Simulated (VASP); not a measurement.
# LiHF2 (R-3m) in VASP: vibrations by perturbation theory with LDA

Aim: the vibrations by perturbation theory of LiHF2 with LDA.

All numbers are computed with VASP 6.6.1; they aren't measurements. Logs are shortened: lines on timing, memory, paths and dates and some standing lists are left out, and cuts for length are marked.

### Step 1. The cell of the first run

It takes space group R-3m (No. 166, trigonal). Conventional cell: a = 2.883 Å, b = 2.883 Å, c = 13.018 Å, α = 90.00°, β = 90.00°, γ = 120.00°. Li (site symmetry -3m) has 6 F at 1.96 Å within 2.6 Å. H (site symmetry -3m) has 2 F at 1.14 Å within 1.5 Å. F (site symmetry 3m) has 1 H at 1.14 Å within 1.5 Å.

### Step 2. Vibrations by perturbation theory, LDA

The input, INCAR:

```
PREC = Accurate
ENCUT = 520
EDIFF = 1E-8
ISMEAR = 0
SIGMA = 0.01
LREAL = False
LASPH = True
NELM = 80
ALGO = Normal
ISIF = 2
LWAVE = False
LCHARG = True
IBRION = 8
NSW = 1
LEPSILON = True
```

The input, KPOINTS:

```
Automatic mesh
0
Gamma
  9 9 9
```

The input, POSCAR:

```
LiHF2
1.0
    1.4415446583      0.8322761967      4.3393907200
   -1.4415446583      0.8322761967      4.3393907200
    0.0000000000     -1.6645523928      4.3393907201
Li H F
1 1 2
Direct
    0.0000000000      0.0000000000      0.0000000000
    0.5000000000      0.5000000000      0.5000000000
    0.4126445050      0.4126445050      0.4126445050
    0.5873554950      0.5873554950      0.5873554950
```

Potentials or basis: VASP PAW LDA potentials, release 64 (Li_sv, H, F).

Started as:

```
$ cat potpaw_LDA.64/Li_sv/POTCAR potpaw_LDA.64/H/POTCAR potpaw_LDA.64/F/POTCAR > POTCAR
$ mpirun -np 1 vasp_std > vasp.out
```

OUTCAR:

```text
PREC = Accurate
   ENCUT = 520
   EDIFF = 1E-8
   ISMEAR = 0
   LREAL = False
   LASPH = True
   NELM = 80
   ISIF = 2
   IBRION = 8
   NSW = 1
   LEPSILON = True

 ion  position               nearest neighbor table
   1  0.000  0.000  0.000-   4 1.96   3 1.96   4 1.96   4 1.96   3 1.96   3 1.96
   2  0.500  0.500  0.500-   3 1.14   4 1.14
   3  0.413  0.413  0.413-   2 1.14   1 1.96   1 1.96   1 1.96
   4  0.587  0.587  0.587-   2 1.14   1 1.96   1 1.96   1 1.96

  LATTYP: Found a trigonal (rhomboedric) cell.
 ALAT       =     4.6476925985
 COS(alpha) =     0.8075971919

  Lattice vectors:

 A1 = (   1.4415446583,   0.8322761967,   4.3393907200)
 A2 = (  -1.4415446583,   0.8322761967,   4.3393907200)
 A3 = (   0.0000000000,  -1.6645523928,   4.3393907201)

Analysis of symmetry for initial positions (statically):
=====================================================================
 Subroutine PRICEL returns:
 Original cell was already a primitive cell.

 Routine SETGRP: Setting up the symmetry group for a
 trigonal (rhombohedral) supercell.

 Subroutine GETGRP returns: Found 12 space group operations
 (whereof 12 operations were pure point group operations)
 out of a pool of 12 trial point group operations.

The static configuration has the point symmetry D_3d.

Analysis of symmetry for dynamics (positions and initial velocities):
=====================================================================
 Subroutine PRICEL returns:
 Original cell was already a primitive cell.

 Routine SETGRP: Setting up the symmetry group for a
 trigonal (rhombohedral) supercell.

 Subroutine GETGRP returns: Found 12 space group operations
 (whereof 12 operations were pure point group operations)
 out of a pool of 12 trial point group operations.

The dynamic configuration has the point symmetry D_3d.

 Subroutine INISYM returns: Found 12 space group operations
 (whereof 12 operations are pure point group operations),
 and found     1 'primitive' translations

----------------------------------------------------------------------------------------

                                     Primitive cell

  volume of cell :      31.2375

  direct lattice vectors                    reciprocal lattice vectors
     1.441544658  0.832276197  4.339390720     0.346850163  0.200254035  0.076815699
    -1.441544658  0.832276197  4.339390720    -0.346850163  0.200254035  0.076815699
     0.000000000 -1.664552393  4.339390720     0.000000000 -0.400508070  0.076815699

  length of vectors
     4.647692599  4.647692599  4.647692598     0.407808001  0.407808001  0.407808001

  position of ions in fractional coordinates (direct lattice)
     0.000000000  0.000000000  0.000000000
     0.500000000  0.500000000  0.500000000
     0.412644505  0.412644505  0.412644505
     0.587355495  0.587355495  0.587355495

  ion indices of the primitive-cell ions
   primitive index   ion index
                 1           1
                 2           2
                 3           3
                 4           4

----------------------------------------------------------------------------------------

 KPOINTS: Automatic mesh

Automatic generation of k-mesh.
 Grid dimensions read from file:
 generate k-points for:    9    9    9

 Generating k-lattice:

  Cartesian coordinates                     Fractional coordinates (reciprocal lattice)
     0.038538907  0.022250448  0.008535078     0.111111111 -0.000000000  0.000000000
    -0.038538907  0.022250448  0.008535078    -0.000000000  0.111111111  0.000000000
     0.000000000 -0.044500897  0.008535078    -0.000000000 -0.000000000  0.111111111

[... 531 lines left out ...]
  ---------------------------------------------------
  ---------------------------------------------------
  free energy    TOTEN  =        -0.08289794 eV

  energy without entropy =       -0.08289794

------------------------ aborting loop because EDIFF is reached ----------------------------------------

--------------------------------------- Ionic step        2  -------------------------------------------

------------------------ aborting loop because EDIFF is reached ----------------------------------------

--------------------------------------- Ionic step        3  -------------------------------------------

------------------------ aborting loop because EDIFF is reached ----------------------------------------

 PIEZOELECTRIC TENSOR FIELD DIRECTION 3  (e Angst)
 -----------------------------------------------------------------------------
    -0.00003  0.00000  0.00000           ( -0.00000  0.00000  0.00000)
     0.00000 -0.00003 -0.00000           (  0.00000 -0.00000 -0.00000)
    -0.00000 -0.00000 -0.00030           (  0.00000 -0.00000 -0.00002)

 PIEZOELECTRIC TENSOR FIELD DIRECTION 3  (C/m^2)
 -----------------------------------------------------------------------------
    -0.00001  0.00000  0.00000
     0.00000 -0.00001 -0.00000
    -0.00000 -0.00000 -0.00016

[... ionic steps 4 to 9 ...]

--------------------------------------- Ionic step       10  -------------------------------------------

------------------------ aborting loop because EDIFF is reached ----------------------------------------

[... ionic steps 11 to 11 ...]

--------------------------------------- Ionic step       12  -------------------------------------------

 Free energy of the ion-electron system (eV)
  ---------------------------------------------------
  ---------------------------------------------------
  free energy    TOTEN  =        -0.53983358 eV

  energy without entropy =       -0.53983358

------------------------ aborting loop because EDIFF is reached ----------------------------------------

 INTERNAL STRAIN TENSOR  FOR ION    3  DIRECTION 3   (eV/Angst):
 -----------------------------------------------------------------------------
    -2.38212  0.00000 -0.00000
    -0.00000 -2.38212  0.00000
    -0.00000  0.00000 25.32204

 MACROSCOPIC STATIC DIELECTRIC TENSOR (including local field effects in DFT)
 ------------------------------------------------------
           1.893539     0.000000     0.000000
           0.000000     1.893539     0.000000
           0.000000     0.000000     2.173686
 ------------------------------------------------------

 PIEZOELECTRIC TENSOR (including local field effects)  for field in x, y, z        (e  Angst)
          XX          YY          ZZ          XY          YZ          ZX
  --------------------------------------------------------------------------------
  x     0.00000     0.00000     0.00000     0.00000     0.00000     0.00000
  y     0.00000     0.00000     0.00000     0.00000     0.00000     0.00000
  z     0.00000     0.00000     0.00000     0.00000     0.00000     0.00000

 PIEZOELECTRIC TENSOR (including local field effects)  for field in x, y, z        (C/m^2)
          XX          YY          ZZ          XY          YZ          ZX
  --------------------------------------------------------------------------------
  x     0.00000     0.00000     0.00000     0.00000     0.00000     0.00000
  y     0.00000     0.00000     0.00000     0.00000     0.00000     0.00000
  z     0.00000     0.00000     0.00000     0.00000     0.00000     0.00000

 BORN EFFECTIVE CHARGES (including local field effects) (in |e|, cummulative output)
 ---------------------------------------------------------------------------------
 ion    1
    1     1.05939     0.00000     0.00000
    2     0.00000     1.05939     0.00000
    3     0.00000     0.00000     1.06596
 ion    2
    1     0.40689     0.00000     0.00000
    2     0.00000     0.40689     0.00000
    3     0.00000     0.00000     1.95773
 ion    3
    1    -0.73314     0.00000     0.00000
    2     0.00000    -0.73314    -0.00000
    3     0.00000    -0.00000    -1.51184
 ion    4
    1    -0.73314     0.00000     0.00000
    2     0.00000    -0.73314    -0.00000
    3     0.00000    -0.00000    -1.51184

 INTERNAL STRAIN TENSOR FOR ION    4 for displacements in x,y,z  (eV/Angst):
          X           Y           Z          XY          YZ          ZX
  --------------------------------------------------------------------------------
  x     0.00000     0.00000    -0.00000    -0.22394     0.00000     2.55139
  y    -0.22394     0.22394    -0.00000     0.00000     1.98398    -0.00000
  z     2.38212     2.38212   -25.32204     0.00000    -0.00000     0.00000

 SECOND DERIVATIVES (NOT SYMMETRIZED)
 ------------------------------------
               1X          1Y          1Z          2X          2Y          2Z          3X          3Y          3Z          4X          4Y          4Z
  1X    -2.698992    0.000000    0.000000    0.060021    0.000000    0.000000    1.319486    0.000000    0.000000    1.319486    0.000000    0.000000
  1Y    -0.000000   -2.698992   -0.000000    0.000000    0.060021    0.000000    0.000000    1.319486   -0.000000    0.000000    1.319486   -0.000000
  1Z     0.000000   -0.000000   -4.685573    0.000000    0.000000    4.520610    0.000000   -0.000000    0.082482    0.000000   -0.000000    0.082482
  2X     0.032143    0.000000    0.000000   -4.262859    0.000000    0.000000    2.115358    0.000000    0.000000    2.115358    0.000000    0.000000
  2Y     0.000000    0.032143    0.000000    0.000000   -4.262859   -0.000000    0.000000    2.115358    0.000000    0.000000    2.115358    0.000000
  2Z     0.000000    0.000000    4.538034    0.000000   -0.000000  -13.257839    0.000000    0.000000    4.359902    0.000000    0.000000    4.359902
  3X     1.241937    0.000000    0.000000    2.111853    0.000000    0.000000   -2.659796    0.000000    0.000000   -0.693994   -0.000000    0.000000
  3Y     0.000000    1.241937   -0.000000   -0.000000    2.111853    0.000000    0.000000   -2.659796   -0.000000    0.000000   -0.693994    0.000000
  3Z     0.000000   -0.000000    0.051382    0.000000    0.000000    4.357556    0.000000   -0.000000  -18.733941    0.000000    0.000000   14.325003
  4X     1.241937    0.000000    0.000000    2.111853    0.000000    0.000000   -0.693994   -0.000000    0.000000   -2.659796    0.000000    0.000000
  4Y     0.000000    1.241937   -0.000000   -0.000000    2.111853    0.000000    0.000000   -0.693994    0.000000    0.000000   -2.659796   -0.000000
  4Z     0.000000   -0.000000    0.051382    0.000000    0.000000    4.357556    0.000000    0.000000   14.325003    0.000000   -0.000000  -18.733941

 Eigenvectors and eigenvalues of the dynamical matrix
 ----------------------------------------------------

   1 f  =   57.721827 THz   362.676935 2PiTHz 1925.392896 cm-1   238.718187 meV
             X         Y         Z           dx          dy          dz
      0.000000  0.000000  0.000000     0.000000   -0.000000   -0.130048
      0.000000  0.000000  6.509086     0.000000    0.000000    0.986040
      0.000000  0.000000  5.371877    -0.000000   -0.000000   -0.073527
      0.000000  0.000000  7.646295    -0.000000   -0.000000   -0.073527
[... 71 lines left out ...]
  12 f/i=    0.129388 THz     0.812967 2PiTHz    4.315909 cm-1     0.535104 meV
             X         Y         Z           dx          dy          dz
      0.000000  0.000000  0.000000    -0.377554    0.032878    0.000000
      0.000000  0.000000  6.509086    -0.147929    0.012882    0.000000
      0.000000  0.000000  5.371877    -0.643445    0.056033    0.000000
      0.000000  0.000000  7.646295    -0.643445    0.056033    0.000000

--------------------------------------------------------------------------------------------------------

 MACROSCOPIC STATIC DIELECTRIC TENSOR IONIC CONTRIBUTION
 ------------------------------------------------------
           2.704346     0.000000    -0.000000
           0.000000     2.704346     0.000000
          -0.000000     0.000000     7.271425
 ------------------------------------------------------

 ELASTIC MODULI CONTR FROM IONIC RELAXATION (kBar)
 Direction    XX          YY          ZZ          XY          YZ          ZX
 --------------------------------------------------------------------------------
 XX         -20.2248    -14.9908    187.1712      0.0000     23.1846     -0.0000
 YY         -14.9908    -20.2248    187.1712      0.0000    -23.1846     -0.0000
 ZZ         187.1712    187.1712  -1989.6345     -0.0000     -0.0000      0.0000
 XY           0.0000      0.0000     -0.0000     -2.6170     -0.0000     29.8154
 YZ          23.1846    -23.1846     -0.0000     -0.0000   -205.3994      0.0000
 ZX          -0.0000     -0.0000      0.0000     29.8154      0.0000   -339.6870
 --------------------------------------------------------------------------------

 PIEZOELECTRIC TENSOR IONIC CONTR  for field in x, y, z        (C/m^2)
          XX          YY          ZZ          XY          YZ          ZX
  --------------------------------------------------------------------------------
  x    -0.00000    -0.00000     0.00000     0.00000     0.00000    -0.00000
  y    -0.00000    -0.00000     0.00000    -0.00000    -0.00000     0.00000
  z     0.00000     0.00000    -0.00000    -0.00000    -0.00000     0.00000
```

It took 53 min on 1 thread of Intel Xeon Platinum 8375C at 2.90GHz (Ice Lake), shared host; peak memory 0.51 GiB.

What came out:

```
Electronic dielectric tensor (diagonal)                 : 1.89, 1.89, 2.17
Born charges (mean of the diagonal)                     : Li +1.06; H +0.92; F -0.99 e
Highest phonon frequency at Γ, LO-TO splitting left out : 1925 cm⁻¹
```

Phonon frequencies in cm⁻¹ (negative: imaginary):
| q point | frequencies |
| --- | --- |
| (0.000, 0.000, 0.000) | -4 -4 -1 168 168 350 350 378 688 1091 1091 1925 |

Electronic dielectric tensor:
```
1.89 0.00 0.00
0.00 1.89 0.00
0.00 0.00 2.17
```

Born effective charge tensors (e):
atom 1, Li
```
1.06 0.00 0.00
0.00 1.06 0.00
0.00 0.00 1.07
```
atom 2, H
```
0.41 0.00 0.00
0.00 0.41 0.00
0.00 0.00 1.96
```
atom 3, F
```
-0.73  0.00  0.00
 0.00 -0.73  0.00
 0.00  0.00 -1.51
```
atom 4, F
```
-0.73  0.00  0.00
 0.00 -0.73  0.00
 0.00  0.00 -1.51
```
